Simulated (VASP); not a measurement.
# YBRh3 (Pm-3m) in VASP: single point with r2SCAN

Aim: the single point of YBRh3 with r2SCAN.

Everything below comes from runs of VASP 6.6.1. Logs are shortened: lines on timing, memory, paths and dates and some standing lists are left out, and cuts for length are marked.

### Step 1. The cell of the first run

The structure is cubic, space group Pm-3m (No. 221). Conventional cell: a = 4.226 Å, b = 4.226 Å, c = 4.226 Å, α = 90.00°, β = 90.00°, γ = 90.00°. Y (site symmetry m-3m) has 12 Rh at 2.99 Å and 8 B at 3.66 Å within 3.9 Å. Rh (site symmetry 4/mmm) has 2 B at 2.11 Å within 2.8 Å. B (site symmetry m-3m) has 6 Rh at 2.11 Å within 2.8 Å.

### Step 2. Single point, r2SCAN

File POSCAR:

```
YBRh3
1.0
    4.2255940000      0.0000000000      0.0000000000
    0.0000000000      4.2255940000      0.0000000000
    0.0000000000      0.0000000000      4.2255940000
Y Rh B
1 3 1
Direct
    0.0000000000      0.0000000000      0.0000000000
    0.0000000000      0.5000000000      0.5000000000
    0.5000000000      0.0000000000      0.5000000000
    0.5000000000      0.5000000000      0.0000000000
    0.5000000000      0.5000000000      0.5000000000
```

File INCAR.step1:

```
SYSTEM = YBRh3
  PREC = Accurate
  ENCUT = 520
  ISMEAR = -1
  SIGMA = 0.013
  LREAL = .FALSE.
  LASPH = .TRUE.
  NELM = 80
  NBANDS = 38
  GGA = PE
  ALGO = Normal
  EDIFF = 1E-4
  LWAVE = .TRUE.
  LCHARG = .FALSE.
```

File INCAR.step2:

```
SYSTEM = YBRh3
  PREC = Accurate
  ENCUT = 520
  EDIFF = 1E-6
  ISMEAR = -1
  SIGMA = 0.013
  LREAL = .FALSE.
  LASPH = .TRUE.
  NELM = 80
  ALGO = Normal
  ISIF = 2
  LWAVE = .FALSE.
  LCHARG = .FALSE.
  METAGGA = R2SCAN
  LMIXTAU = .TRUE.
  NBANDS = 38
  ISTART = 1
```

File KPOINTS:

```
Automatic mesh
0
G
  8 8 8
  0 0 0
```

Potentials or basis: VASP PAW PBE potentials, release 64 (Y_sv, Rh_pv, B).

The run is started by

```console
cat potpaw_PBE.64/Y_sv/POTCAR potpaw_PBE.64/Rh_pv/POTCAR potpaw_PBE.64/B/POTCAR > POTCAR
cp INCAR.step1 INCAR
mpirun -np 1 vasp_std > vasp.out
cp INCAR.step2 INCAR
mpirun -np 1 vasp_std > vasp.out
```

OUTCAR:

```text
SYSTEM = YBRh3
   PREC = Accurate
   ENCUT = 520
   EDIFF = 1E-6
   ISMEAR = -1
   LREAL = .FALSE.
   LASPH = .TRUE.
   NELM = 80
   ISIF = 2
   METAGGA = R2SCAN
   ISTART = 1

 ion  position               nearest neighbor table
   1  0.000  0.000  0.000-   2 2.99   3 2.99   4 2.99   2 2.99   3 2.99   2 2.99   4 2.99   2 2.99
                             3 2.99   4 2.99   3 2.99   4 2.99
   2  0.000  0.500  0.500-   5 2.11   5 2.11   4 2.99   1 2.99   1 2.99   4 2.99   1 2.99   3 2.99
                             1 2.99   3 2.99   4 2.99   3 2.99   4 2.99   3 2.99
   3  0.500  0.000  0.500-   5 2.11   5 2.11   4 2.99   1 2.99   1 2.99   4 2.99   2 2.99   4 2.99
                             2 2.99   4 2.99   1 2.99   2 2.99   1 2.99   2 2.99
   4  0.500  0.500  0.000-   5 2.11   5 2.11   3 2.99   1 2.99   2 2.99   3 2.99   2 2.99   1 2.99
                             3 2.99   3 2.99   1 2.99   2 2.99   2 2.99   1 2.99
   5  0.500  0.500  0.500-   2 2.11   3 2.11   4 2.11   4 2.11   3 2.11   2 2.11

  LATTYP: Found a simple cubic cell.
 ALAT       =     4.2255940000

  Lattice vectors:

 A1 = (   4.2255940000,   0.0000000000,   0.0000000000)
 A2 = (   0.0000000000,   4.2255940000,   0.0000000000)
 A3 = (   0.0000000000,   0.0000000000,   4.2255940000)

Analysis of symmetry for initial positions (statically):
=====================================================================
 Subroutine PRICEL returns:
 Original cell was already a primitive cell.

 Routine SETGRP: Setting up the symmetry group for a
 simple cubic supercell.

 Subroutine GETGRP returns: Found 48 space group operations
 (whereof 48 operations were pure point group operations)
 out of a pool of 48 trial point group operations.

The static configuration has the point symmetry O_h .

Analysis of symmetry for dynamics (positions and initial velocities):
=====================================================================
 Subroutine PRICEL returns:
 Original cell was already a primitive cell.

 Routine SETGRP: Setting up the symmetry group for a
 simple cubic supercell.

 Subroutine GETGRP returns: Found 48 space group operations
 (whereof 48 operations were pure point group operations)
 out of a pool of 48 trial point group operations.

The dynamic configuration has the point symmetry O_h .

 Subroutine INISYM returns: Found 48 space group operations
 (whereof 48 operations are pure point group operations),
 and found     1 'primitive' translations

----------------------------------------------------------------------------------------

                                     Primitive cell

  volume of cell :      75.4507

  direct lattice vectors                    reciprocal lattice vectors
     4.225594000  0.000000000  0.000000000     0.236653119  0.000000000  0.000000000
     0.000000000  4.225594000  0.000000000     0.000000000  0.236653119  0.000000000
     0.000000000  0.000000000  4.225594000     0.000000000  0.000000000  0.236653119

  length of vectors
     4.225594000  4.225594000  4.225594000     0.236653119  0.236653119  0.236653119

  position of ions in fractional coordinates (direct lattice)
     0.000000000  0.000000000  0.000000000
     0.000000000  0.500000000  0.500000000
     0.500000000  0.000000000  0.500000000
     0.500000000  0.500000000  0.000000000
     0.500000000  0.500000000  0.500000000

  ion indices of the primitive-cell ions
   primitive index   ion index
                 1           1
                 2           2
                 3           3
                 4           4
                 5           5

----------------------------------------------------------------------------------------

 KPOINTS: Automatic mesh

Automatic generation of k-mesh.
 Grid dimensions read from file:
 generate k-points for:    8    8    8

 Generating k-lattice:

  Cartesian coordinates                     Fractional coordinates (reciprocal lattice)
     0.029581640  0.000000000  0.000000000     0.125000000  0.000000000  0.000000000
     0.000000000  0.029581640  0.000000000     0.000000000  0.125000000  0.000000000
     0.000000000  0.000000000  0.029581640     0.000000000  0.000000000  0.125000000

  Length of vectors
     0.029581640  0.029581640  0.029581640

  Shift w.r.t. Gamma in fractional coordinates (k-lattice)
     0.000000000  0.000000000  0.000000000

 Subroutine IBZKPT returns following result:
 ===========================================

 Found     35 irreducible k-points:

 Following reciprocal coordinates:
            Coordinates               Weight
  0.000000  0.000000  0.000000      1.000000
  0.125000  0.000000  0.000000      6.000000
  0.250000  0.000000  0.000000      6.000000
  0.375000  0.000000  0.000000      6.000000
  0.500000  0.000000  0.000000      3.000000
  0.125000  0.125000  0.000000     12.000000
[... 16 lines left out ...]
  0.375000  0.375000  0.125000     24.000000
  0.500000  0.375000  0.125000     24.000000
 [... further k-points ...]
   k-points           NKPTS =     35   k-points in BZ     NKDIM =     35   number of bands    NBANDS=     38
   number of dos      NEDOS =    301   number of ions     NIONS =      5
   total plane-waves  NPLWV =  32768
   dimension x,y,z NGX =    32 NGY =   32 NGZ =   32
   dimension x,y,z NGXF=    64 NGYF=   64 NGZF=   64
   ions per type =               1   3   1
   NGX,Y,Z   is equivalent  to a cutoff of  12.59, 12.59, 12.59 a.u.
   NGXF,Y,Z  is equivalent  to a cutoff of  25.18, 25.18, 25.18 a.u.
 SYSTEM =  YBRh3
   PREC   = accura    normal or accurate (medium, high low for compatibility)
   ISTART =      1    job   : 0-new  1-cont  2-samecut
   ICHARG =      0    charge: 1-file 2-atom 10-const
   ISPIN  =      1    spin polarized calculation?
   LNONCOLLINEAR =      F non collinear calculations
   LSORBIT =      F    spin-orbit coupling
   LASPH  =      T    aspherical Exc in radial PAW
   ENCUT  =  520.0 eV  38.22 Ry    6.18 a.u.   7.86  7.86  7.86*2*pi/ulx,y,z
   NELM   =     80;   NELMIN=  2; NELMDL=  0     # of ELM steps
   EDIFF  = 0.1E-05   stopping-criterion for ELM
   LREAL  =      F    real-space projection
   EDIFFG = 0.1E-04   stopping-criterion for IOM
   NSW    =      0    number of steps for IOM
   IBRION =     -1    ionic relax: 0-MD 1-quasi-New 2-CG
   NFREE  =      0    steps in history (QN), initial steepest desc. (CG)
   ISIF   =      2    stress and relaxation
   ISYM   =      2    0-nonsym 1-usesym 2-fastsym
   POTIM  = 0.5000    time-step for ionic-motion
   TEBEG  =    0.0;   TEEND  =   0.0 temperature during run
   PSTRESS=    0.0 pullay stress
   NELECT =      59.0000    total number of electrons
   NUPDOWN=      -1.0000    fix difference up-down
   EMIN   =  10.00;   EMAX   =-10.00  energy-range for DOS
   EFERMI =   0.00;   METHOD = LEGACY
   ISMEAR =    -1;   SIGMA  =   0.01  broadening in eV -4-tet -1-fermi 0-gaus
   EFERMI_NEDOS =   21; number of points for ismear=-14 and -15
   IALGO  =     38    algorithm
   IMIX   =      4    mixing-type and parameters
     AMIX     =   0.40;   BMIX     =  1.00
     AMIX_MAG =   1.60;   BMIX_MAG =  1.00
  volume/ion in A,a.u.               =      15.09       101.83
  Fermi-wavevector in a.u.,A,eV,Ry     =   1.508242  2.850164 30.950456  2.274794
  Thomas-Fermi vector in A             =   2.618722
   LORBIT       =      0    0 simple, 1 ext, 2 COOP (PROOUT), +10 PAW based schemes
   METAGGA = R2SCAN    functional components
   LHFCALC =     F    Hartree Fock is set to
   AEXX    =    0.0000 exact exchange contribution
   IVDW    =     0    specifies the selected vdW correction
   LEPSILON=     F    determine dielectric tensor
   LRPA    =     F    only Hartree local field effects (RPA)
 non-spin polarized calculation
  energy-cutoff  :      520.00
  volume of cell :       75.45
 maximum number of plane-waves:      2048
 NGX is ok and might be reduce to    32
   NGX = 15   NGY = 15   NGZ = 15

 number of electron      58.9999959 magnetization

 Free energy of the ion-electron system (eV)
  ---------------------------------------------------
  ext. energy  EPLUGINS =         0.00000000
  ---------------------------------------------------
  free energy    TOTEN  =      -104.16120516 eV

  energy without entropy =     -104.15825219  energy(sigma->0) =     -104.15972867

 E-fermi :   7.9261     XC(G=0): -13.4279

 val. band max:        7.9115084235   @ k =   0.5000   0.5000   0.3750
 cond. band min:       7.9340997986   @ k =   0.5000   0.1250   0.0000
 fundamental gap:      0.0225913752
 Fermi energy:         7.9260697139

 k-point     1 :       0.0000    0.0000    0.0000
  band No.  band energies     occupation
      1     -39.8563      2.00000
      2     -39.8563      2.00000
      3     -39.8563      2.00000
      4     -39.3780      2.00000
      5     -39.3780      2.00000
      6     -39.3780      2.00000
[... 30 lines left out ...]
     37      13.9873      0.00000
     38      15.8497      0.00000

 k-point     2 :       0.1250    0.0000    0.0000
  band No.  band energies     occupation
      1     -39.8548      2.00000
      2     -39.8548      2.00000
      3     -39.8534      2.00000
      4     -39.3819      2.00000
      5     -39.3785      2.00000
      6     -39.3785      2.00000
[... 30 lines left out ...]
     37      13.9490      0.00000
     38      15.5185      0.00000

 k-point     3 :       0.2500    0.0000    0.0000
  band No.  band energies     occupation
      1     -39.8513      2.00000
      2     -39.8513      2.00000
      3     -39.8464      2.00000
      4     -39.3914      2.00000
      5     -39.3803      2.00000
      6     -39.3803      2.00000
[... 30 lines left out ...]
     37      13.8629      0.00000
[... 781 lines left out ...]
 k-point    23 :       0.3750    0.3750    0.1250
  band No.  band energies     occupation
      1     -39.9340      2.00000
      2     -39.8178      2.00000
      3     -39.7607      2.00000
      4     -39.4572      2.00000
      5     -39.4126      2.00000
      6     -39.4115      2.00000
[... 30 lines left out ...]
     37      13.3792      0.00000
     38      14.3415      0.00000

 k-point    24 :       0.5000    0.3750    0.1250
  band No.  band energies     occupation
      1     -39.9396      2.00000
      2     -39.8163      2.00000
      3     -39.7532      2.00000
      4     -39.4631      2.00000
      5     -39.4159      2.00000
      6     -39.4119      2.00000
[... 30 lines left out ...]
     37      13.4472      0.00000
     38      14.3561      0.00000

 [... further k-points ...]

------------------------ aborting loop because EDIFF is reached ----------------------------------------

  FORCE on cell =-STRESS in cart. coord.  units (eV):
  Direction    XX          YY          ZZ          XY          YZ          ZX
  --------------------------------------------------------------------------------------
  -------------------------------------------------------------------------------------
  Total       -2.9031323     -2.9031323     -2.9031323      0.0000000     -0.0000000      0.0000000
  in kB      -61.6473060    -61.6473060    -61.6473060      0.0000000     -0.0000000      0.0000000
  external PRESSURE =     -61.6473060 kB  Pullay stress =       0.0000000 kB

 VOLUME and BASIS-vectors are now :
 -----------------------------------------------------------------------------
  energy-cutoff  :      520.00
  volume of cell :       75.45
      direct lattice vectors                 reciprocal lattice vectors
     4.225594000  0.000000000  0.000000000     0.236653119  0.000000000  0.000000000
     0.000000000  4.225594000  0.000000000     0.000000000  0.236653119  0.000000000
     0.000000000  0.000000000  4.225594000     0.000000000  0.000000000  0.236653119

 POSITION                                       TOTAL-FORCE (eV/Angst)
 -----------------------------------------------------------------------------------
      0.00000      0.00000      0.00000         0.000000      0.000000      0.000000
      0.00000      2.11280      2.11280         0.000000      0.000000      0.000000
      2.11280      0.00000      2.11280         0.000000      0.000000      0.000000
      2.11280      2.11280      0.00000         0.000000      0.000000      0.000000
      2.11280      2.11280      2.11280         0.000000      0.000000      0.000000
 -----------------------------------------------------------------------------------
    total drift:                                0.000000     -0.000000     -0.000000

  FREE ENERGIE OF THE ION-ELECTRON SYSTEM (eV)
  ---------------------------------------------------
  free  energy   TOTEN  =      -104.1612051564 eV

  energy  without entropy=     -104.1582521895  energy(sigma->0) =     -104.15972867
```

Wall time 6.7 min (1 thread of AMD EPYC 7R13, shared host); peak memory 0.23 GiB.

What came out:

```
Free energy            : -104.1612 eV
Pressure               : -6.2 GPa
Band gap on the k mesh : zero (an odd number of electrons rules out a gap without spin polarisation)
```

Levels at points of the mesh, in eV from the Fermi level:
```
           k point  band 26  band 27  band 28  band 29  band 30  band 31  band 32  band 33
(0.00, 0.00, 0.00)    -0.68    -0.68    -0.68     0.23     0.28     0.28     0.28     3.83
(0.50, 0.00, 0.00)    -1.45    -1.24    -1.24    -0.77     0.28     1.94     1.94     3.34
(0.50, 0.50, 0.00)    -2.23    -1.41    -1.11    -0.98    -0.45     1.53     1.53     3.32
(0.50, 0.50, 0.50)    -1.33     0.10     0.10     0.10     1.49     1.49     1.49     2.27
```

Caveat: the cell stands under tension; the PAW data sets were made with another functional, which shifts forces and pressure a little.
